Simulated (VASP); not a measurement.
# LaAl (Cmcm) in VASP: single point with PBEsol

Aim: the single point of LaAl with PBEsol.

All numbers are computed with VASP 6.6.1; they aren't measurements. Logs are shortened: lines on timing, memory, paths and dates and some standing lists are left out, and cuts for length are marked.

### Step 1. The cell of the first run

The structure is orthorhombic, space group Cmcm (No. 63). The conventional cell has a = 9.383 Å, b = 7.681 Å, c = 5.649 Å, α = 90.00°, β = 90.00°, γ = 90.00°. Al (site symmetry m2m) has 2 Al at 2.75 Å and 8 La at 3.20 to 3.29 Å within 3.6 Å. Within 3.6 Å of Al (site symmetry 2/m) lie 4 Al at 2.75 to 2.82 Å and 8 La at 3.37 to 3.56 Å. Within 4.2 Å of La (site symmetry m) lie 8 Al at 3.20 to 3.56 Å and 7 La at 3.35 to 4.07 Å.

### Step 2. Single point, PBEsol

INCAR reads:

```
PREC = Accurate
ENCUT = 500
EDIFF = 1E-6
ISMEAR = 0
SIGMA = 0.05
LREAL = Auto
LASPH = T
NELM = 200
ALGO = Normal
ISIF = 2
LWAVE = F
LCHARG = T
GGA = PS
LELF = T
LVHAR = T
NBANDS = 134
GGA_COMPAT = F
LMAXMIX = 6
```

KPOINTS reads:

```
regular mesh
0
Gamma
  3 3 3
```

POSCAR reads:

```
LaAl
1.0
    0.0000000000      7.6808967525      5.6494295213
    0.0000000000     -7.6808967525      5.6494295213
    9.3826891802      0.0000000000     -5.6494295213
Al La
16 16
Direct
    0.7217453962      0.5282546038      0.5000000000
    0.2217453962      0.0282546038      0.5000000000
    0.2217453962      0.5282546038      0.0000000000
    0.7217453962      0.0282546038      0.0000000000
    0.2782546038      0.4717453962      0.5000000000
    0.7782546038      0.9717453962      0.5000000000
    0.7782546038      0.4717453962      0.0000000000
    0.2782546038      0.9717453962      0.0000000000
    0.7500000000      0.2500000000      0.5000000000
    0.2500000000      0.7500000000      0.5000000000
    0.2500000000      0.2500000000      0.0000000000
    0.7500000000      0.7500000000      0.0000000000
    0.0000000000      0.5000000000      0.5000000000
    0.5000000000      0.0000000000      0.5000000000
    0.5000000000      0.5000000000      0.0000000000
    0.0000000000      0.0000000000      0.0000000000
    0.4525262780      0.6187152804      0.3212415584
    0.9525262780      0.1187152804      0.3212415584
    0.9525262780      0.6187152804      0.8212415584
    0.4525262780      0.1187152804      0.8212415584
    0.5474737220      0.3812847196      0.6787584416
    0.0474737220      0.8812847196      0.6787584416
    0.0474737220      0.3812847196      0.1787584416
    0.5474737220      0.8812847196      0.1787584416
    0.6312847196      0.7974737220      0.6787584416
    0.1312847196      0.2974737220      0.6787584416
    0.1312847196      0.7974737220      0.1787584416
    0.6312847196      0.2974737220      0.1787584416
    0.3687152804      0.2025262780      0.3212415584
    0.8687152804      0.7025262780      0.3212415584
    0.8687152804      0.2025262780      0.8212415584
    0.3687152804      0.7025262780      0.8212415584
```

Potentials or basis: VASP PAW PBE potentials, release 64 (Al, La).

Run with:

```
$ cat potpaw_PBE.64/Al/POTCAR potpaw_PBE.64/La/POTCAR > POTCAR
$ mpirun -np 1 vasp_std > vasp.out
```

OUTCAR:

```text
PREC = Accurate
   ENCUT = 500
   EDIFF = 1E-6
   ISMEAR = 0
   LREAL = Auto
   LASPH = T
   NELM = 200
   ISIF = 2
   GGA = PS

 ion  position               nearest neighbor table
   1  0.722  0.528  0.500-   9 2.75  13 2.75  19 3.20  28 3.20  25 3.23  17 3.23  21 3.29  22 3.29
                            29 3.29  30 3.29
   2  0.222  0.028  0.500-  10 2.75  14 2.75  20 3.20  27 3.20  26 3.23  18 3.23  21 3.29  22 3.29
                            29 3.29  30 3.29
   3  0.222  0.528  0.000-  11 2.75  15 2.75  17 3.20  26 3.20  19 3.23  27 3.23  23 3.29  24 3.29
                            31 3.29  32 3.29
   4  0.722  0.028  0.000-  12 2.75  16 2.75  18 3.20  25 3.20  20 3.23  28 3.23  23 3.29  24 3.29
                            31 3.29  32 3.29
   5  0.278  0.472  0.500-  10 2.75  13 2.75  23 3.20  32 3.20  29 3.23  21 3.23  25 3.29  26 3.29
                            17 3.29  18 3.29
   6  0.778  0.972  0.500-   9 2.75  14 2.75  24 3.20  31 3.20  30 3.23  22 3.23  25 3.29  26 3.29
                            17 3.29  18 3.29
   7  0.778  0.472  0.000-  12 2.75  15 2.75  21 3.20  30 3.20  23 3.23  31 3.23  27 3.29  28 3.29
                            19 3.29  20 3.29
   8  0.278  0.972  0.000-  11 2.75  16 2.75  22 3.20  29 3.20  24 3.23  32 3.23  27 3.29  28 3.29
                            19 3.29  20 3.29
   9  0.750  0.250  0.500-   1 2.75   6 2.75  13 2.82  14 2.82  18 3.37  21 3.37  26 3.37  29 3.37
[... 33 lines left out ...]
  26  0.131  0.297  0.679-   3 3.20   2 3.23   5 3.29   6 3.29  18 3.35  13 3.37   9 3.37  31 3.38
                            32 3.38
  27  0.131  0.797  0.179-   2 3.20   3 3.23   7 3.29   8 3.29  19 3.35  16 3.37  12 3.37  29 3.38
                            30 3.38
  28  0.631  0.297  0.179-   1 3.20   4 3.23   7 3.29   8 3.29  20 3.35  15 3.37  11 3.37  29 3.38
                            30 3.38
  29  0.369  0.203  0.321-   8 3.20   5 3.23   1 3.29   2 3.29  21 3.35  14 3.37   9 3.37  27 3.38
                            28 3.38
  30  0.869  0.703  0.321-   7 3.20   6 3.23   1 3.29   2 3.29  22 3.35  13 3.37  10 3.37  27 3.38
                            28 3.38
  31  0.869  0.203  0.821-   6 3.20   7 3.23   3 3.29   4 3.29  23 3.35  16 3.37  11 3.37  25 3.38
                            26 3.38
  32  0.369  0.703  0.821-   5 3.20   8 3.23   3 3.29   4 3.29  24 3.35  15 3.37  12 3.37  25 3.38
                            26 3.38

  LATTYP: Found a face centered orthorhombic cell.
 ALAT       =    11.2988590426
 B/A-ratio  =     1.3595880298
 C/A-ratio  =     1.6608206448

  Lattice vectors:

 A1 = (   9.3826891802,  -7.6808967525,   0.0000000000)
 A2 = (   9.3826891802,   0.0000000000,   5.6494295213)
 A3 = (   0.0000000000,  -7.6808967525,   5.6494295213)

Analysis of symmetry for initial positions (statically):
=====================================================================
 Subroutine PRICEL returns following result:

  LATTYP: Found a base centered orthorhombic cell.
 ALAT       =     7.6808967525
[... 154 lines left out ...]
   EMIN   =  10.00;   EMAX   =-10.00  energy-range for DOS
   EFERMI =   0.00;   METHOD = LEGACY
   ISMEAR =     0;   SIGMA  =   0.05  broadening in eV -4-tet -1-fermi 0-gaus
   EFERMI_NEDOS =   21; number of points for ismear=-14 and -15
   IALGO  =     38    algorithm
   IMIX   =      4    mixing-type and parameters
     AMIX     =   0.40;   BMIX     =  1.00
     AMIX_MAG =   1.60;   BMIX_MAG =  1.00
  volume/ion in A,a.u.               =      25.45       171.72
  Fermi-wavevector in a.u.,A,eV,Ry     =   1.064714  2.012017 15.423775  1.133616
  Thomas-Fermi vector in A             =   2.200241
   LORBIT       =      0    0 simple, 1 ext, 2 COOP (PROOUT), +10 PAW based schemes
   GGA     = PS    functional components
   LHFCALC =     F    Hartree Fock is set to
   AEXX    =    0.0000 exact exchange contribution
   IVDW    =     0    specifies the selected vdW correction
   LEPSILON=     F    determine dielectric tensor
   LRPA    =     F    only Hartree local field effects (RPA)
 non-spin polarized calculation
 Gauss-broadening in eV      SIGMA  =   0.05
  energy-cutoff  :      500.00
  volume of cell :      814.28
 maximum number of plane-waves:     20723
 NGX is ok and might be reduce to    70
   NGX = 35   NGY = 35   NGZ = 39

 number of electron     223.9999994 magnetization

 Free energy of the ion-electron system (eV)
  ---------------------------------------------------
  ext. energy  EPLUGINS =         0.00000000
  ---------------------------------------------------
  free energy    TOTEN  =      -164.01633089 eV

  energy without entropy =     -164.00617398  energy(sigma->0) =     -164.01125243

 E-fermi :   8.1334     XC(G=0): -10.0931

 val. band max:        8.1124432487   @ k =   0.3333   0.3333   0.0000
 cond. band min:       8.1571956276   @ k =  -0.3333   0.3333   0.0000
 fundamental gap:      0.0447523789
 Fermi energy:         8.1334159894

 k-point     1 :       0.0000    0.0000    0.0000
  band No.  band energies     occupation
      1     -24.6000      2.00000
      2     -24.5181      2.00000
      3     -24.4896      2.00000
      4     -24.4597      2.00000
      5     -24.4597      2.00000
      6     -24.4597      2.00000
[... 1005 lines left out ...]
    123       8.7789      0.00000
    124       8.8097      0.00000
 [bands above 124 left out]

------------------------ aborting loop because EDIFF is reached ----------------------------------------

  FORCE on cell =-STRESS in cart. coord.  units (eV):
  Direction    XX          YY          ZZ          XY          YZ          ZX
  --------------------------------------------------------------------------------------
  -------------------------------------------------------------------------------------
  Total        0.2960205      0.0430164     -0.1765344      0.0000000     -0.0000000      0.0000000
  in kB        0.5824498      0.0846390     -0.3473489      0.0000000     -0.0000000      0.0000000
  external PRESSURE =       0.1065799 kB  Pullay stress =       0.0000000 kB

 VOLUME and BASIS-vectors are now :
 -----------------------------------------------------------------------------
  energy-cutoff  :      500.00
  volume of cell :      814.28
      direct lattice vectors                 reciprocal lattice vectors
     0.000000000  7.680896752  5.649429521     0.053289626  0.065096566  0.088504511
     0.000000000 -7.680896752  5.649429521     0.053289626 -0.065096566  0.088504511
     9.382689180  0.000000000 -5.649429521     0.106579253  0.000000000  0.000000000

 POSITION                                       TOTAL-FORCE (eV/Angst)
 -----------------------------------------------------------------------------------
      4.69134      1.48618      4.23707        -0.000000     -0.021587     -0.000000
      4.69134      1.48618     -1.41236        -0.000000     -0.021587      0.000000
      0.00000     -2.35427      4.23707        -0.000000     -0.021587     -0.000000
      0.00000      5.32663      4.23707        -0.000000     -0.021587      0.000000
      4.69134     -1.48618      1.41236        -0.000000      0.021587     -0.000000
      4.69134     -1.48618      7.06179        -0.000000      0.021587     -0.000000
[... 24 lines left out ...]
      7.70545      5.11693      1.41236         0.020000      0.002490     -0.000000
      7.70545     -2.56397      1.41236         0.020000      0.002490     -0.000000
 -----------------------------------------------------------------------------------
    total drift:                               -0.000000      0.000000      0.000000

  FREE ENERGIE OF THE ION-ELECTRON SYSTEM (eV)
  ---------------------------------------------------
  free  energy   TOTEN  =      -164.0163308858 eV

  energy  without entropy=     -164.0061739821  energy(sigma->0) =     -164.01125243
```

OSZICAR:

```text
N       E                     dE             d eps       ncg     rms          rms(c)
DAV:   1     0.295273395217E+04    0.29527E+04   -0.69481E+04  2144   0.205E+03
DAV:   2     0.778606276847E+03   -0.21741E+04   -0.21097E+04  3168   0.475E+02
DAV:   3    -0.426835467628E+01   -0.78287E+03   -0.76828E+03  3648   0.325E+02
[... 12 lines left out ...]
DAV:  16    -0.164016316336E+03   -0.98412E-04   -0.11792E-03  3528   0.157E-01    0.178E-02
DAV:  17    -0.164016326554E+03   -0.10218E-04   -0.72798E-05  3296   0.482E-02    0.919E-03
DAV:  18    -0.164016326273E+03    0.28026E-06   -0.21066E-05  3072   0.218E-02    0.100E-02
DAV:  19    -0.164016328372E+03   -0.20984E-05   -0.46457E-06  2064   0.128E-02    0.618E-03
DAV:  20    -0.164016330273E+03   -0.19010E-05   -0.57145E-06  2352   0.122E-02    0.221E-03
DAV:  21    -0.164016330886E+03   -0.61303E-06   -0.11908E-06  1616   0.969E-03
   1 F= -.16401633E+03 E0= -.16401125E+03  d E =-.101569E-01
```

Wall time 55 min (1 thread of Intel Xeon Platinum 8559C (Emerald Rapids), shared host); peak memory 1.1 GiB.

Results:

| Quantity | Value |
| --- | --- |
| Free energy | -164.0163 eV |
| Pressure | 0.0 GPa |
| Largest force | 0.022 eV/Å |
| Band gap on the k mesh | zero (bands 112 and 113 overlap by 0.62 eV) |

Forces in eV/Å, atoms in the order of the input:
```
Al   0.000 -0.022  0.000
Al   0.000 -0.022  0.000
Al   0.000 -0.022  0.000
Al   0.000 -0.022  0.000
Al   0.000  0.022  0.000
Al   0.000  0.022  0.000
Al   0.000  0.022  0.000
Al   0.000  0.022  0.000
Al   0.000  0.000  0.000
Al   0.000  0.000  0.000
Al   0.000  0.000  0.000
Al   0.000  0.000  0.000
Al   0.000  0.000  0.000
Al   0.000  0.000  0.000
Al   0.000  0.000  0.000
Al   0.000  0.000  0.000
La   0.020 -0.002  0.000
La   0.020 -0.002  0.000
La   0.020 -0.002  0.000
La   0.020 -0.002  0.000
La  -0.020  0.002  0.000
La  -0.020  0.002  0.000
La  -0.020  0.002  0.000
La  -0.020  0.002  0.000
La  -0.020 -0.002  0.000
La  -0.020 -0.002  0.000
La  -0.020 -0.002  0.000
La  -0.020 -0.002  0.000
La   0.020  0.002  0.000
La   0.020  0.002  0.000
La   0.020  0.002  0.000
La   0.020  0.002  0.000
```

Caveat: the PAW data sets were made with another functional, which shifts forces and pressure a little; spin-orbit coupling is left out, which moves the levels of the heavy elements.

The gap in the log of VASP goes by the Fermi energy; the results here count the filled bands.